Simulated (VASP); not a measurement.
**Sc4Ga7 (a cell with a defect): single point with PBE**

Crystal: Sc4Ga7 (a cell with a defect).

```xyz
11
Lattice="-2.1022 3.3584 4.0185 8.4087 0.0000 0.0000 2.1022 3.3584 -4.0185" Properties=species:S:1:pos:R:3 pbc="T T T"
Ga    1.7595    3.6573   -2.5351
Ga    2.0451    3.0753    2.7034
Ga    4.1806    3.6634   -1.3986
Ga    6.5383    3.6078   -2.6015
Ga    4.2784    2.9897    1.3487
Ga    6.4130    3.2301    2.7809
Ga    8.3855    3.1301    1.0372
Sc    2.1857    5.0103    0.4043
Sc    2.1781    1.6771   -0.3600
Sc    6.2610    5.0176    0.3182
Sc    6.2650    1.6464   -0.4336
```

| Quantity | Value |
| --- | --- |
| Program | VASP 6.6.1 |
| Task | single point |
| Functional | PBE |
| Potentials or basis | VASP PAW PBE potentials, release 64 (Ga_d, Sc_sv) |
| Cutoff | 520 eV |
| k mesh | 3 × 2 × 3 |
| Occupations | fermi-dirac, width 0.1 eV |
| Spin | no spin polarisation |
| Dipole correction | no |
| Further INCAR settings | ALGO = Fast; EDIFF = 1e-06; NBANDS = 78 |

* Pressure: -4.7 GPa
* Largest force: 0.019 eV/Å
* Band gap on the k mesh: none (metal or under the smearing width)

Forces on the atoms (eV/Å):
```
Ga  -0.006 -0.009  0.006
Ga  -0.001  0.003 -0.005
Ga  -0.010 -0.004  0.000
Ga   0.005 -0.004 -0.003
Ga  -0.007  0.008 -0.001
Ga  -0.001 -0.004  0.019
Ga   0.016  0.009 -0.003
Sc  -0.002  0.010  0.001
Sc   0.004 -0.001 -0.006
Sc   0.003 -0.017 -0.003
Sc  -0.002  0.010 -0.004
```

Stress tensor (GPa, compression positive):
```
-3.95  0.14  0.09
 0.14 -3.81  0.23
 0.09  0.23 -6.22
```

Levels at points of the mesh, in eV from the Fermi level:
```csv
k point,band 65,band 66,band 67,band 68,band 69,band 70,band 71,band 72
"(0.00, 0.00, 0.00)",-1.28,-1.05,-0.60,-0.44,-0.01,0.20,0.88,1.43
"(0.00, 0.50, 0.00)",-1.19,-0.92,-0.65,-0.36,-0.27,0.68,0.80,1.41
```

It took 5.2 min on 1 thread of Intel(R) Xeon(R) Platinum 8559C (Emerald Rapids), with other jobs on the host, peak memory 0.4 GiB.

Caveat: the k mesh is coarse (spacing up to 0.42 Å⁻¹), so the values aren't converged.
